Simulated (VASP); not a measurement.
# Si (an interface model) in VASP: single point with PBE

Aim: the single point of Si (an interface model) with PBE.

All numbers are computed with VASP 6.6.1; they aren't measurements. Logs are shortened: lines on timing, memory, paths and dates and some standing lists are left out, and cuts for length are marked.

## Step 1: The cell of the first run

The cell holds layers of an interface, 44 atoms: a = 3.868 Å, b = 6.699 Å, c = 36.554 Å, α = 90.00°, β = 90.00°, γ = 106.78°.

## Step 2: Single point, PBE

File INCAR:

```
PREC     = Accurate       # precision mode
ENCUT    = 400            # plane-wave cutoff, eV
EDIFF    = 1E-6           # SCF threshold, eV
ISMEAR   = 0              # smearing method
SIGMA    = 0.05           # smearing width, eV
LREAL    = Auto         
LASPH    = T              # aspherical terms in the spheres
NELM     = 120            # most SCF steps
ALGO     = Normal         # electronic algorithm
ISIF     = 2              # what is computed and relaxed
LWAVE    = F              # write WAVECAR
LCHARG   = F              # write CHGCAR
GGA      = PE             # functional
NBANDS   = 116            # bands
GGA_COMPAT= F
```

File KPOINTS:

```
regular mesh
0
Gamma
  8 8 1
```

File POSCAR:

```
Si
1.0
    3.8676454502      0.0000000000      0.0000000000
   -1.9338227251      6.4137643903      0.0000000000
    0.0000000000      0.0000000000     36.5541604626
Si
44
Direct
    0.0910462421      0.1820924841      0.1627876005
    0.2725885263      0.5451770525      0.2992036290
    0.4561726031      0.9123452063      0.4338854847
    0.6365124590      0.2730249181      0.1967005871
    0.8180448079      0.6360896159      0.3331154695
    0.3639428887      0.7278857775      0.1189016498
    0.0003691905      0.0007383811      0.3433093392
    0.7266926472      0.4533852943      0.0164538337
    0.9087194365      0.8174388731      0.1525967784
    0.5451481819      0.0902963637      0.3770051528
    0.9087143040      0.8174286080      0.0272680469
    0.5456512290      0.0913024581      0.2532033777
    0.7266384840      0.4532769681      0.3896499665
    0.1824543172      0.3649086343      0.1062517978
    0.3634453745      0.7268907489      0.2427024951
    0.6345217214      0.2690434427      0.0725649693
    0.8177386164      0.6354772329      0.2089334955
    0.4529057817      0.9058115633      0.0620213560
    0.0913623741      0.1827247483      0.2869735997
    0.2745635074      0.5491270149      0.4233401088
    0.1823888618      0.3647777237      0.4794491377
    1.0003784451      0.0007568902      0.4686438240
    0.5910462421      0.1820924841      0.8331119921
    0.7725885263      0.5451770525      0.6966959635
    0.9561726031      0.9123452063      0.5620141079
    0.1365124590      0.2730249181      0.7991990055
    0.3180448079      0.6360896159      0.6627841230
    0.8639428887      0.7278857775      0.8769979428
    0.5003691905      0.0007383811      0.6525902534
    0.2266926472      0.4533852943      0.9794457589
    0.4087194365      0.8174388731      0.8433028142
    0.0451481819      0.0902963637      0.6188944397
    0.4087143040      0.8174286080      0.9686315456
    0.0456512290      0.0913024581      0.7426962148
    0.2266384840      0.4532769681      0.6062496261
    0.6824543172      0.3649086343      0.8896477947
    0.8634453745      0.7268907489      0.7531970975
    0.1345217214      0.2690434427      0.9233346233
    0.3177386164      0.6354772329      0.7869660970
    0.9529057817      0.9058115633      0.9338782365
    0.5913623741      0.1827247483      0.7089259929
    0.7745635074      0.5491270149      0.5725594838
    0.6823888618      0.3647777237      0.5164504549
    0.5003784451      0.0007568902      0.5272557685
```

Potentials or basis: VASP PAW PBE potentials, release 64 (Si).

Run with:

```console
> cat potpaw_PBE.64/Si/POTCAR > POTCAR
> mpirun -np 1 vasp_std > vasp.out
```

OUTCAR:

```text
PREC = Accurate
   ENCUT = 400
   EDIFF = 1E-6
   ISMEAR = 0
   LREAL = Auto
   LASPH = T
   NELM = 120
   ISIF = 2
   GGA = PE

 ion  position               nearest neighbor table
   1  0.091  0.182  0.163-   9 2.37   4 2.37   4 2.37  14 2.38
   2  0.273  0.545  0.299-  19 2.37   5 2.37   5 2.37  15 2.37
   3  0.456  0.912  0.434-  20 2.36  10 2.37  22 2.38  22 2.38
   4  0.637  0.273  0.197-  17 2.37   1 2.37   1 2.37  12 2.37
   5  0.818  0.636  0.333-   7 2.37   2 2.37   2 2.37  13 2.38
   6  0.364  0.728  0.119-   9 2.36   9 2.36  18 2.37  14 2.37
   7  0.000  0.001  0.343-  10 2.36  10 2.36  19 2.37   5 2.37
   8  0.727  0.453  0.016-  30 2.36  30 2.36  16 2.37  11 2.37
   9  0.909  0.817  0.153-   6 2.36   6 2.36  17 2.37   1 2.37
  10  0.545  0.090  0.377-   7 2.36   7 2.36   3 2.37  13 2.37
  11  0.909  0.817  0.027-   8 2.37  18 2.38  18 2.38  33 2.89  33 2.89
  12  0.546  0.091  0.253-  19 2.37  19 2.37  15 2.37   4 2.37
  13  0.727  0.453  0.390-  10 2.37  20 2.37  20 2.37   5 2.38
  14  0.182  0.365  0.106-   6 2.37  16 2.37  16 2.37   1 2.38
  15  0.363  0.727  0.243-  17 2.37  17 2.37  12 2.37   2 2.37
  16  0.635  0.269  0.073-  18 2.36   8 2.37  14 2.37  14 2.37
  17  0.818  0.635  0.209-   9 2.37   4 2.37  15 2.37  15 2.37
[... 13 lines left out ...]
  31  0.409  0.817  0.843-  28 2.36  28 2.36  39 2.37  23 2.37
  32  0.045  0.090  0.619-  29 2.36  29 2.36  25 2.37  35 2.37
  33  0.409  0.817  0.969-  30 2.37  40 2.38  40 2.38  11 2.89  11 2.89
  34  0.046  0.091  0.743-  41 2.37  41 2.37  37 2.37  26 2.37
  35  0.227  0.453  0.606-  32 2.37  42 2.37  42 2.37  27 2.38
  36  0.682  0.365  0.890-  28 2.37  38 2.37  38 2.37  23 2.38
  37  0.863  0.727  0.753-  39 2.37  39 2.37  34 2.37  24 2.37
  38  0.135  0.269  0.923-  40 2.36  30 2.37  36 2.37  36 2.37
  39  0.318  0.635  0.787-  31 2.37  26 2.37  37 2.37  37 2.37
  40  0.953  0.906  0.934-  38 2.36  28 2.37  33 2.38  33 2.38
  41  0.591  0.183  0.709-  29 2.37  24 2.37  34 2.37  34 2.37
  42  0.775  0.549  0.573-  25 2.36  43 2.37  35 2.37  35 2.37
  43  0.682  0.365  0.516-  21 2.36  21 2.36  42 2.37  44 2.37
  44  0.500  0.001  0.527-  43 2.37  25 2.38  25 2.38  22 2.89  22 2.89

  LATTYP: Found a base centered orthorhombic cell.
 ALAT       =     3.8676454502
 B/A-ratio  =     3.3166247904
 C/A-ratio  =     9.4512697540

  Lattice vectors:

 A1 = (   1.9338227251,  -6.4137643903,   0.0000000000)
 A2 = (   1.9338227251,   6.4137643903,   0.0000000000)
 A3 = (   0.0000000000,   0.0000000000,  36.5541604626)

Analysis of symmetry for initial positions (statically):
=====================================================================
 Subroutine PRICEL returns:
 Original cell was already a primitive cell.

 Routine SETGRP: Setting up the symmetry group for a
 base centered orthorhombic supercell.

 Subroutine GETGRP returns: Found  4 space group operations
 (whereof  2 operations were pure point group operations)
 out of a pool of  8 trial point group operations.

The static configuration has the point symmetry C_1h.
 The point group associated with its full space group is C_2v.

Analysis of symmetry for dynamics (positions and initial velocities):
=====================================================================
 Subroutine PRICEL returns:
 Original cell was already a primitive cell.

 Routine SETGRP: Setting up the symmetry group for a
 base centered orthorhombic supercell.

 Subroutine GETGRP returns: Found  4 space group operations
 (whereof  2 operations were pure point group operations)
 out of a pool of  8 trial point group operations.

The dynamic configuration has the point symmetry C_1h.
 The point group associated with its full space group is C_2v.

 Subroutine INISYM returns: Found  4 space group operations
 (whereof  2 operations are pure point group operations),
 and found     1 'primitive' translations

----------------------------------------------------------------------------------------

                                     Primitive cell

  volume of cell :     906.7686

  direct lattice vectors                    reciprocal lattice vectors
     3.867645450  0.000000000  0.000000000     0.258555241  0.077957338  0.000000000
[... 100 lines left out ...]

 KPOINTS: regular mesh

Automatic generation of k-mesh.
 Grid dimensions read from file:
 generate k-points for:    8    8    1

 Generating k-lattice:

  Cartesian coordinates                     Fractional coordinates (reciprocal lattice)
     0.032319405  0.009744667  0.000000000     0.125000000  0.000000000  0.000000000
     0.000000000  0.019489335  0.000000000     0.000000000  0.125000000  0.000000000
     0.000000000  0.000000000  0.027356667     0.000000000  0.000000000  1.000000000

  Length of vectors
     0.033756518  0.019489335  0.027356667

  Shift w.r.t. Gamma in fractional coordinates (k-lattice)
     0.000000000  0.000000000  0.000000000

 Subroutine IBZKPT returns following result:
 ===========================================

 Found     21 irreducible k-points:

 Following reciprocal coordinates:
            Coordinates               Weight
  0.000000  0.000000  0.000000      1.000000
  0.125000 -0.000000  0.000000      4.000000
  0.250000 -0.000000  0.000000      4.000000
  0.375000 -0.000000  0.000000      4.000000
  0.500000 -0.000000  0.000000      2.000000
  0.000000  0.125000  0.000000      2.000000
[... 13 lines left out ...]
  0.250000  0.375000  0.000000      2.000000
  0.000000  0.500000  0.000000      1.000000
   k-points           NKPTS =     21   k-points in BZ     NKDIM =     21   number of bands    NBANDS=    116
   number of dos      NEDOS =    301   number of ions     NIONS =     44
   total plane-waves  NPLWV = 322560
   dimension x,y,z NGX =    28 NGY =   48 NGZ =  240
   dimension x,y,z NGXF=    56 NGYF=   96 NGZF=  480
   ions per type =              44
   NGX,Y,Z   is equivalent  to a cutoff of  12.04, 11.91, 10.92 a.u.
   NGXF,Y,Z  is equivalent  to a cutoff of  24.07, 23.82, 21.83 a.u.
 SYSTEM =  unknown system
   PREC   = accura    normal or accurate (medium, high low for compatibility)
   ISTART =      0    job   : 0-new  1-cont  2-samecut
   ICHARG =      2    charge: 1-file 2-atom 10-const
   ISPIN  =      1    spin polarized calculation?
   LNONCOLLINEAR =      F non collinear calculations
   LSORBIT =      F    spin-orbit coupling
   LASPH  =      T    aspherical Exc in radial PAW
   ENCUT  =  400.0 eV  29.40 Ry    5.42 a.u.   6.31 10.92 59.61*2*pi/ulx,y,z
   NELM   =    120;   NELMIN=  2; NELMDL= -5     # of ELM steps
   EDIFF  = 0.1E-05   stopping-criterion for ELM
   LREAL  =      T    real-space projection
   EDIFFG = 0.1E-04   stopping-criterion for IOM
   NSW    =      0    number of steps for IOM
   IBRION =     -1    ionic relax: 0-MD 1-quasi-New 2-CG
   NFREE  =      0    steps in history (QN), initial steepest desc. (CG)
   ISIF   =      2    stress and relaxation
   ISYM   =      2    0-nonsym 1-usesym 2-fastsym
   POTIM  = 0.5000    time-step for ionic-motion
   TEBEG  =    0.0;   TEEND  =   0.0 temperature during run
   PSTRESS=    0.0 pullay stress
   NELECT =     176.0000    total number of electrons
   NUPDOWN=      -1.0000    fix difference up-down
   EMIN   =  10.00;   EMAX   =-10.00  energy-range for DOS
   EFERMI =   0.00;   METHOD = LEGACY
   ISMEAR =     0;   SIGMA  =   0.05  broadening in eV -4-tet -1-fermi 0-gaus
   EFERMI_NEDOS =   21; number of points for ismear=-14 and -15
   IALGO  =     38    algorithm
   IMIX   =      4    mixing-type and parameters
     AMIX     =   0.40;   BMIX     =  1.00
     AMIX_MAG =   1.60;   BMIX_MAG =  1.00
  volume/ion in A,a.u.               =      20.61       139.07
  Fermi-wavevector in a.u.,A,eV,Ry     =   0.947866  1.791207 12.224151  0.898450
  Thomas-Fermi vector in A             =   2.076000
   LORBIT       =      0    0 simple, 1 ext, 2 COOP (PROOUT), +10 PAW based schemes
   GGA     = PE    functional components
   LHFCALC =     F    Hartree Fock is set to
   AEXX    =    0.0000 exact exchange contribution
   IVDW    =     0    specifies the selected vdW correction
   LEPSILON=     F    determine dielectric tensor
   LRPA    =     F    only Hartree local field effects (RPA)
 non-spin polarized calculation
 Gauss-broadening in eV      SIGMA  =   0.05
  energy-cutoff  :      400.00
  volume of cell :      906.77
 maximum number of plane-waves:     16555
 NGX is ok and might be reduce to    28
   NGX = 13   NGY = 21   NGZ =119

 number of electron     176.0000000 magnetization

 Free energy of the ion-electron system (eV)
  ---------------------------------------------------
  ext. energy  EPLUGINS =         0.00000000
  ---------------------------------------------------
  free energy    TOTEN  =      -235.36433028 eV

  energy without entropy =     -235.35834657  energy(sigma->0) =     -235.36133843

 E-fermi :   5.3802     XC(G=0):  -9.3018

 val. band max:        5.3386297124   @ k =   0.5000   0.1250   0.0000
 cond. band min:       5.3813383017   @ k =   0.0000   0.1250   0.0000
 fundamental gap:      0.0427085893
 Fermi energy:         5.3802345797

 k-point     1 :       0.0000    0.0000    0.0000
  band No.  band energies     occupation
      1      -6.2913      2.00000
      2      -6.2166      2.00000
      3      -6.1718      2.00000
      4      -5.9250      2.00000
      5      -5.8932      2.00000
      6      -5.4768      2.00000
[... 2152 lines left out ...]
     99       7.0591      0.00000
    100       7.1307      0.00000
 [bands above 100 left out]

------------------------ aborting loop because EDIFF is reached ----------------------------------------

  FORCE on cell =-STRESS in cart. coord.  units (eV):
  Direction    XX          YY          ZZ          XY          YZ          ZX
  --------------------------------------------------------------------------------------
  -------------------------------------------------------------------------------------
  Total       -5.7879416     -0.8345953     -0.5349084      0.0000000      0.0000000      0.0000000
  in kB      -10.2267644     -1.4746537     -0.9451343      0.0000000      0.0000000      0.0000000
  external PRESSURE =      -4.2155175 kB  Pullay stress =       0.0000000 kB

 VOLUME and BASIS-vectors are now :
 -----------------------------------------------------------------------------
  energy-cutoff  :      400.00
  volume of cell :      906.77
      direct lattice vectors                 reciprocal lattice vectors
     3.867645450  0.000000000  0.000000000     0.258555241  0.077957338  0.000000000
    -1.933822725  6.413764390  0.000000000     0.000000000  0.155914676  0.000000000
     0.000000000  0.000000000 36.554160463     0.000000000  0.000000000  0.027356667

 POSITION                                       TOTAL-FORCE (eV/Angst)
 -----------------------------------------------------------------------------------
      0.00000      1.16790      5.95056        -0.000000      0.002396     -0.000411
      0.00000      3.49664     10.93714        -0.000000     -0.001381      0.001823
     -0.00000      5.85157     15.86032        -0.000000     -0.008751     -0.016424
      1.93382      1.75112      7.19022         0.000000     -0.000756     -0.001228
      1.93382      4.07973     12.17676        -0.000000     -0.001606      0.000699
     -0.00000      4.66849      4.34635        -0.000000     -0.006370     -0.011849
[... 36 lines left out ...]
      1.93382      2.33960     18.87841        -0.000000      0.013970      0.001793
      1.93382      0.00485     19.27339         0.000000     -0.004941     -0.010147
 -----------------------------------------------------------------------------------
    total drift:                                0.000001     -0.004097     -0.000001

  FREE ENERGIE OF THE ION-ELECTRON SYSTEM (eV)
  ---------------------------------------------------
  free  energy   TOTEN  =      -235.3643302828 eV

  energy  without entropy=     -235.3583465688  energy(sigma->0) =     -235.36133843
```

Run time: 64 min. Hardware: 1 thread of Oxide Virtual Turin-like, shared host; peak memory 1.2 GiB.

What came out:

```
Free energy            : -235.3643 eV
Pressure               : -0.4 GPa
Largest force          : 0.022 eV/Å
Band gap on the k mesh : zero (bands 88 and 89 overlap by 0.35 eV)
```

Forces on the atoms (eV/Å):
```
Si   0.000  0.002  0.000
Si   0.000 -0.001  0.002
Si   0.000 -0.009 -0.016
Si   0.000 -0.001 -0.001
Si   0.000 -0.002  0.001
Si   0.000 -0.006 -0.012
Si   0.000 -0.002 -0.001
Si   0.000 -0.011  0.000
Si   0.000  0.001  0.001
Si   0.000  0.006  0.011
Si   0.000  0.001 -0.012
Si   0.000 -0.001 -0.005
Si   0.000  0.006  0.004
Si   0.000 -0.005 -0.003
Si   0.000  0.001  0.006
Si   0.000  0.010  0.000
Si   0.000  0.000  0.002
Si   0.000  0.011  0.019
Si   0.000  0.001 -0.002
Si   0.000 -0.010 -0.001
Si   0.000  0.014 -0.002
Si   0.000 -0.005  0.010
Si   0.000  0.002  0.000
Si   0.000 -0.001 -0.002
Si   0.000 -0.009  0.016
Si   0.000 -0.001  0.001
Si   0.000 -0.002 -0.001
Si   0.000 -0.006  0.012
Si   0.000 -0.002  0.001
Si   0.000 -0.011  0.000
Si   0.000  0.001 -0.001
Si   0.000  0.006 -0.011
Si   0.000  0.001  0.012
Si   0.000 -0.001  0.005
Si   0.000  0.006 -0.004
Si   0.000 -0.005  0.003
Si   0.000  0.001 -0.006
Si   0.000  0.010  0.000
Si   0.000  0.000 -0.002
Si   0.000  0.011 -0.019
Si   0.000  0.001  0.002
Si   0.000 -0.010  0.001
Si   0.000  0.014  0.002
Si   0.000 -0.005 -0.010
```

Levels at points of the mesh, in eV from the Fermi level:
| k point | band 84 | band 85 | band 86 | band 87 | band 88 | band 89 | band 90 | band 91 | band 92 | band 93 |
| --- | --- | --- | --- | --- | --- | --- | --- | --- | --- | --- |
| (0.00, 0.00, 0.00) | -0.06 | -0.05 | 0.01 | 0.03 | 0.19 | 1.16 | 1.17 | 1.66 | 1.66 | 1.69 |
| (0.50, 0.00, 0.00) | -1.28 | -1.13 | -1.13 | -0.18 | -0.18 | -0.16 | -0.16 | 1.04 | 1.04 | 1.33 |
| (0.00, 0.50, 0.00) | -0.49 | -0.38 | -0.35 | -0.35 | -0.30 | 0.54 | 0.57 | 0.91 | 0.95 | 0.97 |

The gap in the log of VASP goes by the Fermi energy; the results here count the filled bands.